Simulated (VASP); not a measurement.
# Lattice of CuO (Tenorite) across functionals and dispersion corrections, part 4 of 4

Aim: relax CuO (Tenorite) at several levels and hold each cell against experiment. LASPH is on for some levels and off for others; the table marks which. The start is a cell from a database of measured crystal structures.

VASP 6.6.1, plane waves and PAW; the level of theory is named at each step.

Still holding for the runs below: This run has no spin polarisation, although Cu can carry a moment. The k-mesh is coarse for a metal. Oxides and halides of Cu are often magnetic insulators, and a metal at this level, without U or exact exchange, may be an artefact.

So far. Step 6 (Relaxation with PBE + D3(BJ)): It ends at 10.86 Å³/atom, +7.2 % from the start, with 0.00 GPa left. Step 7 (Relaxation with r2SCAN + rVV10): It ends at 10.60 Å³/atom, +4.6 % from the start, with -0.02 GPa left.

## Step 8: Relaxation with PBE + TS (continued)

Level of this step: PBE with TS, no spin polarisation; plane waves and PAW (Cu, O) (VASP).

Numbers of over 12 decimals in the logs are rounded to 6 here.

Parts of OUTCAR (step 8):

```text
  Edisp (eV):   -0.87140

  Total       0.02564     0.00219     0.02725     0.00000     0.00000     0.02979
  in kB       0.93519     0.07986     0.99385     0.00000     0.00000     1.08658
  external pressure =        0.67 kB  Pullay stress =        0.00 kB

 POSITION                                       TOTAL-FORCE (eV/Angst)
 -----------------------------------------------------------------------------------
      1.05874      0.99956      0.07148         0.000000      0.000000      0.000000
      0.84203     -0.99956      2.65114         0.000000     -0.000000      0.000000
      2.00913     -0.01746      1.43279        -0.000000     -0.003316     -0.000000
      1.79241      0.01746      4.01245        -0.000000      0.003316     -0.000000
 -----------------------------------------------------------------------------------
    total drift:                                0.000000     -0.000000      0.000000

  FREE ENERGIE OF THE ION-ELECTRON SYSTEM (eV)
  ---------------------------------------------------
  free  energy   TOTEN  =       -20.5616953016 eV

  energy  without entropy=      -20.5435290451  energy(sigma->0) =      -20.55261217

[... 2 parts as in an earlier step ...]

[... 2 further parts left out ...]
[key lines of the parts left out:]
E-fermi :   4.9494
```

It ends at 10.98 Å³/atom, +8.4 % from the start, with 0.07 GPa left.

## Step 9: Relaxation with PBE + D4

This step: PBE with D4, no spin polarisation; plane waves and PAW (Cu, O) (VASP 6.6.1).

D4 lets the coefficients depend on atomic charges too.

INCAR

```
SYSTEM = CuO
PREC = Accurate
ENCUT = 560
EDIFF = 1E-06
NELM = 100
ISMEAR = -1
SIGMA = 0.05
LREAL = .FALSE.
ALGO = Normal
GGA = PE
IVDW = 13
NBANDS = 23
LORBIT = 11
LWAVE = .FALSE.
LCHARG = .FALSE.
KPAR = 4
IBRION = 2
NSW = 60
ISIF = 3
EDIFFG = -0.01
```

POSCAR

```
CuO
1.0
    2.3418500000     -1.7113000000      0.0000000000
    2.3418500000      1.7113000000      0.0000000000
   -0.8500274268      0.0000000000      5.0578693947
Cu O
2 2
Direct
    0.0000000000      0.5000000000      0.0000000000
    0.5000000000      0.0000000000      0.5000000000
    0.5816000000      0.4184000000      0.2500000000
    0.4184000000      0.5816000000      0.7500000000
```

KPOINTS

```
Automatic mesh
0
Gamma
8 8 5
0 0 0
```

PAW data sets: Cu and O (PBE family, release 64).

Started as:

```sh
> mpirun -np 4 vasp_std
```

The program printed:

```text
[... set-up lines as in an earlier step ...]
 entering main loop
       N       E                     dE             d eps       ncg     rms          rms(c)
[... 15 cycles as in an earlier step ...]
   1 F= -.20783974E+02 E0= -.20775215E+02  d E =-.207840E+02
[... from here on, the cycles between the ionic steps are left out ...]
   2 F= -.20793261E+02 E0= -.20784505E+02  d E =-.928738E-02
   3 F= -.20793280E+02 E0= -.20784522E+02  d E =-.930600E-02
   5 F= -.20805989E+02 E0= -.20797425E+02  d E =-.127097E-01
   7 F= -.20813062E+02 E0= -.20804545E+02  d E =-.683738E-02
   9 F= -.20839200E+02 E0= -.20830219E+02  d E =-.329757E-01
  11 F= -.20854389E+02 E0= -.20845644E+02  d E =-.151885E-01
  13 F= -.20856694E+02 E0= -.20848099E+02  d E =-.174939E-01
  15 F= -.20864495E+02 E0= -.20855652E+02  d E =-.780053E-02
  17 F= -.20867369E+02 E0= -.20858442E+02  d E =-.276023E-02
  19 F= -.20867486E+02 E0= -.20858532E+02  d E =-.287666E-02
  21 F= -.20868936E+02 E0= -.20859799E+02  d E =-.145068E-02
  23 F= -.20870081E+02 E0= -.20860896E+02  d E =-.114427E-02
  25 F= -.20871625E+02 E0= -.20862369E+02  d E =-.700191E-03
  27 F= -.20872913E+02 E0= -.20863624E+02  d E =-.198904E-02
  29 F= -.20873735E+02 E0= -.20864480E+02  d E =-.213002E-03
  31 F= -.20873758E+02 E0= -.20864511E+02  d E =-.218886E-04
  32 F= -.20873769E+02 E0= -.20864529E+02  d E =-.334373E-04
  33 F= -.20873812E+02 E0= -.20864579E+02  d E =-.430755E-04
 trial-energy change:   -0.000043  1 .order   -0.000042   -0.000049   -0.000034
 step:   2.6611(harm=  2.6611)  dis= 0.00452  next Energy=   -20.873847 (dE=-0.780E-04)
 reached required accuracy - stopping structural energy minimisation
```

Elapsed: 2.9 min, on 4 MPI ranks of Intel Xeon 6975P-C (Granite Rapids), shared host; peak memory 0.88 GiB.

From OUTCAR (step 9):

```text
  Edisp (eV):   -1.19129

  Total      -0.03543     0.02309     0.03066     0.00000     0.00000     0.00119
  in kB      -1.30610     0.85121     1.13018     0.00000     0.00000     0.04373
  external pressure =        0.23 kB  Pullay stress =        0.00 kB

 POSITION                                       TOTAL-FORCE (eV/Angst)
 -----------------------------------------------------------------------------------
      1.07901      0.97496      0.07030        -0.000000      0.000000      0.000000
      0.84601     -0.97496      2.63744        -0.000000      0.000000      0.000000
      2.04152     -0.03331      1.42417        -0.000000      0.009751     -0.000000
      1.80852      0.03331      3.99132         0.000000     -0.009751      0.000000
 -----------------------------------------------------------------------------------
    total drift:                                0.000000      0.000000     -0.000000

  FREE ENERGIE OF THE ION-ELECTRON SYSTEM (eV)
  ---------------------------------------------------
  free  energy   TOTEN  =       -20.8738122900 eV

  energy  without entropy=      -20.8553451439  energy(sigma->0) =      -20.86457872

[... 2 parts as in an earlier step ...]

[... 2 further parts left out ...]
[key lines of the parts left out:]
E-fermi :   5.0770
```

It ends at 10.87 Å³/atom, +7.2 % from the start, with 0.02 GPa left.

## Step 10: The cells as a table

This step: relaxed cells at several levels; plane waves and PAW (VASP 6.6.1).

No new run; the numbers come from the runs before.

Cost is the wall time of each run times its ranks; LASPH differs between rows, which moves results and costs too. Results by level, by row:

```
         level  volume (Å³/atom)  change from the start (%)  cost (core minutes)  LASPH
           LDA             10.28                        1.5                 11.4    off
        PBEsol             10.65                        5.1                 11.7    off
           PBE             11.16                       10.1                   11    off
        r2SCAN             10.73                        5.8                 33.8     on
  PBE + D3(BJ)             10.86                        7.2                 11.1    off
r2SCAN + rVV10              10.6                        4.6                 92.1     on
      PBE + TS             10.98                        8.4                 13.1    off
      PBE + D4             10.87                        7.2                 11.7    off
```

## Step 11: Summary of results

```yaml
volume_lda: 10.28 Å³/atom
volume_pbesol: 10.65 Å³/atom
volume_pbe: 11.16 Å³/atom
volume_r2scan: 10.73 Å³/atom
volume_pbe_d3_bj: 10.86 Å³/atom
volume_r2scan_rvv10: 10.60 Å³/atom
volume_pbe_ts: 10.98 Å³/atom
volume_pbe_d4: 10.87 Å³/atom
```

For CuO (Tenorite) the levels give volumes between 10.28 Å³/atom (LDA) and 11.16 Å³/atom (PBE), a spread of 8.5 %, while the cost of the finished runs spans a factor of 8.4. Against the volume of the start, a cell from experiment, LDA comes nearest (+1.5 %) and PBE lies farthest (+10.1 %); thermal expansion is in that cell alone. Within 2 % of it: LDA. The costs hold the number of ionic steps as well as the price of the functional. Within 0.02 Å the relaxed cells fall into different space groups: C2/c and Cccm. The k-sampling is coarse for a metal, so the Fermi level, pressures and the shape of the cell carry errors. Magnetism was not tested. LASPH is on for some levels and off for others, so differences between them are not the functional's alone. Each is a single relaxation on the plane waves of the start cell, so larger changes of volume carry a basis-set error that was not tested here. Zero-point and thermal expansion are not included.

[Lines on the potential files, build, host, timing and source positions are cut from VASP's logs without a mark.]

[Logs are printed without paths, hosts, clocks, repeated set-up lines and the standing remarks that a program may print on its own settings, such as how far it seeks lower states.]

[Hosts, paths, dates, database ids (printed as entryN), source tags and the programs' standing remarks are cut or masked in the printed files.]

[A measured line is paired with the nearest computed mode of its activity, which favours agreement.]

[In band tables of VASP the shares of atoms and orbitals are scaled to a sum of 1 inside the atoms' spheres.]
